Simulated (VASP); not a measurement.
# CaP3 (Fm-3m) in VASP: a series of runs, part 2 of 2

VASP 6.6.1. Earlier steps stand in the parts before.

## (3) Relaxation of cell and atoms, PBE

INCAR reads:

```
ALGO = Normal
EDIFF = 1E-6
EDIFFG = -0.01
ENCUT = 600
GGA = PE
IBRION = 2
ISIF = 3
ISMEAR = 0
LASPH = True
LCHARG = False
LREAL = False
LWAVE = False
NELM = 100
NSW = 100
PREC = Accurate
SIGMA = 0.1
```

KPOINTS reads:

```
k-points
0
Gamma
  12 12 12
```

POSCAR reads:

```
CaP3
1.0
    0.0000000000      3.3455565400      3.3455565400
    3.3455565400      0.0000000000      3.3455565400
    3.3455565400      3.3455565400      0.0000000000
Ca P
1 3
Direct
    0.0000000000      0.0000000000      0.0000000000
    0.2500000000      0.2500000000      0.2500000000
    0.7500000000      0.7500000000      0.7500000000
    0.5000000000      0.5000000000      0.5000000000
```

Potentials or basis: VASP PAW PBE potentials, release 64 (Ca_sv, P).

Started as:

```bash
cat potpaw_PBE.64/Ca_sv/POTCAR potpaw_PBE.64/P/POTCAR > POTCAR
mpirun -np 1 vasp_std > vasp.out
```

OUTCAR:

```text
EDIFF = 1E-6
   EDIFFG = -0.01
   ENCUT = 600
   GGA = PE
   IBRION = 2
   ISIF = 3
   ISMEAR = 0
   LASPH = True
   LREAL = False
   NELM = 100
   NSW = 100
   PREC = Accurate

 ion  position               nearest neighbor table
   1  0.000  0.000  0.000-   3 2.90   3 2.90   3 2.90   2 2.90   3 2.90   2 2.90   2 2.90   2 2.90

   2  0.250  0.250  0.250-   1 2.90   1 2.90   1 2.90   1 2.90   4 2.90   4 2.90   4 2.90   4 2.90

   3  0.750  0.750  0.750-   4 2.90   4 2.90   4 2.90   1 2.90   4 2.90   1 2.90   1 2.90   1 2.90

   4  0.500  0.500  0.500-   2 2.90   2 2.90   2 2.90   2 2.90   3 2.90   3 2.90   3 2.90   3 2.90

  LATTYP: Found a face centered cubic cell.
 ALAT       =     6.6911130800

  Lattice vectors:

 A1 = (   0.0000000000,   3.3455565400,   3.3455565400)
 A2 = (   3.3455565400,   0.0000000000,   3.3455565400)
 A3 = (   3.3455565400,   3.3455565400,   0.0000000000)

Analysis of symmetry for initial positions (statically):
[... 229 lines left out ...]
 val. band max:        6.3473858908   @ k =   0.5000   0.4167   0.0000
 cond. band min:       6.3654414976   @ k =  -0.4167   0.4167   0.0833
 fundamental gap:      0.0180556068
 Fermi energy:         6.3553759751

 k-point     1 :       0.0000    0.0000    0.0000
  band No.  band energies     occupation
      1     -34.0402      2.00000
      2     -15.1221      2.00000
      3     -15.1221      2.00000
      4     -15.1221      2.00000
      5      -6.7712      2.00000
      6      -1.7395      2.00000
[... 433 lines left out ...]
      3     -15.1385      2.00000
      4     -15.1299      2.00000
      5      -5.0486      2.00000
      6      -3.9516      2.00000
[... 8 lines left out ...]
     15       7.8393      0.00000
     16       8.4938      0.00000

 [... further k-points ...]

------------------------ aborting loop because EDIFF is reached ----------------------------------------

  FORCE on cell =-STRESS in cart. coord.  units (eV):
  Direction    XX          YY          ZZ          XY          YZ          ZX
  --------------------------------------------------------------------------------------
  -------------------------------------------------------------------------------------
  Total       -0.0089921     -0.0089921     -0.0089921     -0.0000000      0.0000000     -0.0000000
  in kB       -0.1915898     -0.1915898     -0.1915898     -0.0000000      0.0000000     -0.0000000
  external PRESSURE =      -0.1915898 kB  Pullay stress =       0.0000000 kB

 VOLUME and BASIS-vectors are now :
 -----------------------------------------------------------------------------
  energy-cutoff  :      600.00
  volume of cell :       75.20
      direct lattice vectors                 reciprocal lattice vectors
    -0.000000000  3.350094827  3.350094827    -0.149249507  0.149249507  0.149249507
     3.350094827  0.000000000  3.350094827     0.149249507 -0.149249507  0.149249507
     3.350094827  3.350094827  0.000000000     0.149249507  0.149249507 -0.149249507

 POSITION                                       TOTAL-FORCE (eV/Angst)
 -----------------------------------------------------------------------------------
      3.35009      0.00000      3.35009         0.000000      0.000000      0.000000
      1.67505      1.67505      1.67505        -0.000000     -0.000000      0.000000
      5.02514      5.02514      5.02514         0.000000      0.000000     -0.000000
      3.35009      3.35009      3.35009         0.000000      0.000000      0.000000
 -----------------------------------------------------------------------------------
    total drift:                               -0.000000      0.000000      0.000000

  FREE ENERGIE OF THE ION-ELECTRON SYSTEM (eV)
  ---------------------------------------------------
  free  energy   TOTEN  =       -17.3366725942 eV

  energy  without entropy=      -17.3258847357  energy(sigma->0) =      -17.33127866

 reached required accuracy - stopping structural energy minimisation
```

CONTCAR:

```text
CaP3
   1.00000000000000
    -0.0000000000000000    3.3500948274546691    3.3500948274546691
     3.3500948274546691    0.0000000000000000    3.3500948274546691
     3.3500948274546691    3.3500948274546691    0.0000000000000000
  Ca              P
     1     3
Direct
     0.0000000000000000    1.0000000000000000    0.0000000000000000
     0.2500000000000000    0.2500000000000000    0.2500000000000000
     0.7500000000000000    0.7500000000000000    0.7500000000000000
     0.5000000000000000    0.5000000000000000    0.5000000000000000

  0.00000000E+00  0.00000000E+00  0.00000000E+00
  0.00000000E+00  0.00000000E+00  0.00000000E+00
  0.00000000E+00  0.00000000E+00  0.00000000E+00
  0.00000000E+00  0.00000000E+00  0.00000000E+00
```

Run time: 2.4 min. Hardware: 1 thread of AMD EPYC 9R45 (Zen 5), shared host; peak memory 0.28 GiB.

What came out:

- Free energy: -17.3367 eV
- Relaxed volume: 18.80 Å³/atom
- Relaxed cell: a = 4.738 Å, b = 4.738 Å, c = 4.738 Å, α = 60.00°, β = 60.00°, γ = 60.00°
- Space group after relaxing (to 0.1 Å): Fm-3m (No. 225)
- Energy gained by relaxing: 0.1 meV/atom
- Ionic steps: 2
- Pressure after relaxing: 0.0 GPa
- Band gap on the k mesh: zero (an odd number of electrons rules out a gap without spin polarisation)

Step by step:
| step | energy change (eV) | largest force (eV/Å) | pressure (GPa) | volume (Å³) |
| --- | --- | --- | --- | --- |
| 1 | 0.0000 | 0.0000 | 0.24 | 74.89 |
| 2 | -0.0002 | 0.0000 | -0.02 | 75.20 |

Final structure:
```
Ca P
1.0
     0.00000    3.35009    3.35009
     3.35009    0.00000    3.35009
     3.35009    3.35009    0.00000
Ca P
1 3
Direct
  0.00000 0.00000 0.00000
  0.25000 0.25000 0.25000
  0.75000 0.75000 0.75000
  0.50000 0.50000 0.50000
```

Levels at points of the mesh, in eV from the Fermi level:
| k point | band 9 | band 10 | band 11 | band 12 | band 13 | band 14 | band 15 | band 16 |
| --- | --- | --- | --- | --- | --- | --- | --- | --- |
| (0.00, 0.00, 0.00) | -3.43 | -3.43 | -2.75 | -2.75 | -2.75 | 1.29 | 1.29 | 1.29 |
| (0.50, 0.00, 0.00) | -4.25 | -2.82 | -1.90 | -1.90 | 0.27 | 0.73 | 0.73 | 2.24 |
| (0.50, 0.50, 0.00) | -4.99 | -2.92 | 0.11 | 0.11 | 0.20 | 1.59 | 2.20 | 2.20 |

## (4) Single point, PBE

INCAR reads:

```
ALGO = Normal ; EDIFF = 1E-7
ENCUT = 520 ; GGA = PE
ISIF = 2 ; ISMEAR = 0
LASPH = True ; LCHARG = False
LREAL = False ; LWAVE = False
NBANDS = 20 ; NELM = 100
PREC = Accurate ; SIGMA = 0.1
```

KPOINTS reads:

```
k-points
0
Gamma
  4 4 4
```

POSCAR is that of step 3.

Started as:

```bash
cat potpaw_PBE.64/Ca_sv/POTCAR potpaw_PBE.64/P/POTCAR > POTCAR
mpirun -np 1 vasp_std > vasp.out
```

Wall time 11 s (1 thread of AMD EPYC 9R45 (Zen 5), shared host); peak memory 0.17 GiB.

Results (log left out):

```
Free energy            : -17.3535 eV
Pressure               : -0.2 GPa
Band gap on the k mesh : zero (an odd number of electrons rules out a gap without spin polarisation)
```

Levels at points of the mesh, in eV from the Fermi level:
```
           k point  band 9  band 10  band 11  band 12  band 13  band 14  band 15  band 16
(0.00, 0.00, 0.00)   -3.35    -3.35    -2.66    -2.66    -2.66     1.40     1.40     1.40
(0.50, 0.00, 0.00)   -4.17    -2.72    -1.82    -1.82     0.37     0.83     0.83     2.35
(0.50, 0.50, 0.00)   -4.91    -2.83     0.21     0.21     0.31     1.69     2.31     2.31
```

Caveat: the k points lie up to 0.41 Å⁻¹ apart, too coarse for converged energies and pressures of a metal.

## (5) Relaxation of cell and atoms, PBE

This run uses another cell than the first one, of 20.13 Å³/atom.

INCAR reads:

```
SYSTEM = CaP3
  ALGO = Normal
  EDIFF = 1E-6
  EDIFFG = -0.04
  ENCUT = 600
  GGA = PE
  IBRION = 2
  ISIF = 3
  ISMEAR = 0
  LASPH = .TRUE.
  LCHARG = .FALSE.
  LREAL = .FALSE.
  LWAVE = .FALSE.
  NELM = 100
  NSW = 90
  PREC = Accurate
  SIGMA = 0.1
```

KPOINTS reads:

```
k-points
0
G
  4 4 4
  0 0 0
```

POSCAR reads:

```
CaP3
1.0
    0.0000000000      3.4275474200      3.4275474200
    3.4275474200      0.0000000000      3.4275474200
    3.4275474200      3.4275474200      0.0000000000
Ca P
1 3
Direct
    0.0000000000      0.0000000000      0.0000000000
    0.2500000000      0.2500000000      0.2500000000
    0.7500000000      0.7500000000      0.7500000000
    0.5000000000      0.5000000000      0.5000000000
```

Started as:

```bash
cat potpaw_PBE.64/Ca_sv/POTCAR potpaw_PBE.64/P/POTCAR > POTCAR
mpirun -np 1 vasp_std > vasp.out
```

Run time: 31 s. Hardware: 1 thread of AMD EPYC 9R45 (Zen 5), shared host; peak memory 0.21 GiB.

The run converged. Its results:

```
Free energy                           : -17.3544 eV
Relaxed volume                        : 18.68 Å³/atom
Relaxed cell                          : a = 4.728 Å, b = 4.728 Å, c = 4.728 Å, α = 60.00°, β = 60.00°, γ = 60.00°
Space group after relaxing (to 0.1 Å) : Fm-3m (No. 225)
Energy gained by relaxing             : 21.4 meV/atom
Ionic steps                           : 3
Pressure after relaxing               : 0.0 GPa
Band gap on the k mesh                : zero (an odd number of electrons rules out a gap without spin polarisation)
```

Step by step:
```tsv
step	energy change (eV)	largest force (eV/Å)	pressure (GPa)	volume (Å³)
1	0.0000	0.0000	-4.42	80.53
2	-0.0848	0.0000	0.47	74.23
3	-0.0856	0.0000	0.02	74.72
```

Final structure:
```
Ca P
1.0
     0.00000    3.34302    3.34302
     3.34302    0.00000    3.34302
     3.34302    3.34302    0.00000
Ca P
1 3
Direct
  0.00000 0.00000 0.00000
  0.25000 0.25000 0.25000
  0.75000 0.75000 0.75000
  0.50000 0.50000 0.50000
```

Levels at points of the mesh, in eV from the Fermi level:
| k point | band 8 | band 9 | band 10 | band 11 | band 12 | band 13 | band 14 | band 15 | band 16 |
| --- | --- | --- | --- | --- | --- | --- | --- | --- | --- |
| (0.00, 0.00, 0.00) | -3.36 | -3.36 | -3.36 | -2.67 | -2.67 | -2.67 | 1.40 | 1.40 | 1.40 |
| (0.50, 0.00, 0.00) | -4.18 | -4.18 | -2.72 | -1.82 | -1.82 | 0.38 | 0.83 | 0.83 | 2.36 |
| (0.50, 0.50, 0.00) | -4.92 | -4.92 | -2.83 | 0.21 | 0.21 | 0.31 | 1.70 | 2.31 | 2.31 |

Caveat: the k points lie up to 0.41 Å⁻¹ apart in the final cell, too coarse for converged energies and pressures of a metal.

## (6) Summary

| task | cell | k mesh | cutoff (eV) | gap on the mesh (eV) | pressure (GPa) | relaxed volume (Å³/atom) |
| --- | --- | --- | --- | --- | --- | --- |
| single point | a = 4.734 Å, angles 60.0°, 4 atoms | 12 × 12 × 12 | 520 | none | 0.1 | - |
| relaxation of cell and atoms | relaxed from a = 4.731 Å, angles 60.0°, 4 atoms | 12 × 12 × 12 | 600 | none | 0.0 | 18.80 |
| single point | a = 4.731 Å, angles 60.0°, 4 atoms | 4 × 4 × 4 | 520 | none | -0.2 | - |
| relaxation of cell and atoms | relaxed from a = 4.847 Å, angles 60.0°, 4 atoms | 4 × 4 × 4 | 600 | none | 0.0 | 18.68 |

Alike in all rows: level PBE; potentials or basis VASP PAW PBE potentials, release 64 (Ca_sv, P); no spin polarisation; smearing gaussian 0.1 eV.

Caveats: some runs use coarse meshes.

Absolute energies hang on the potentials; compare differences alone.

The gap in the log of VASP goes by the Fermi energy; the results here count the filled bands.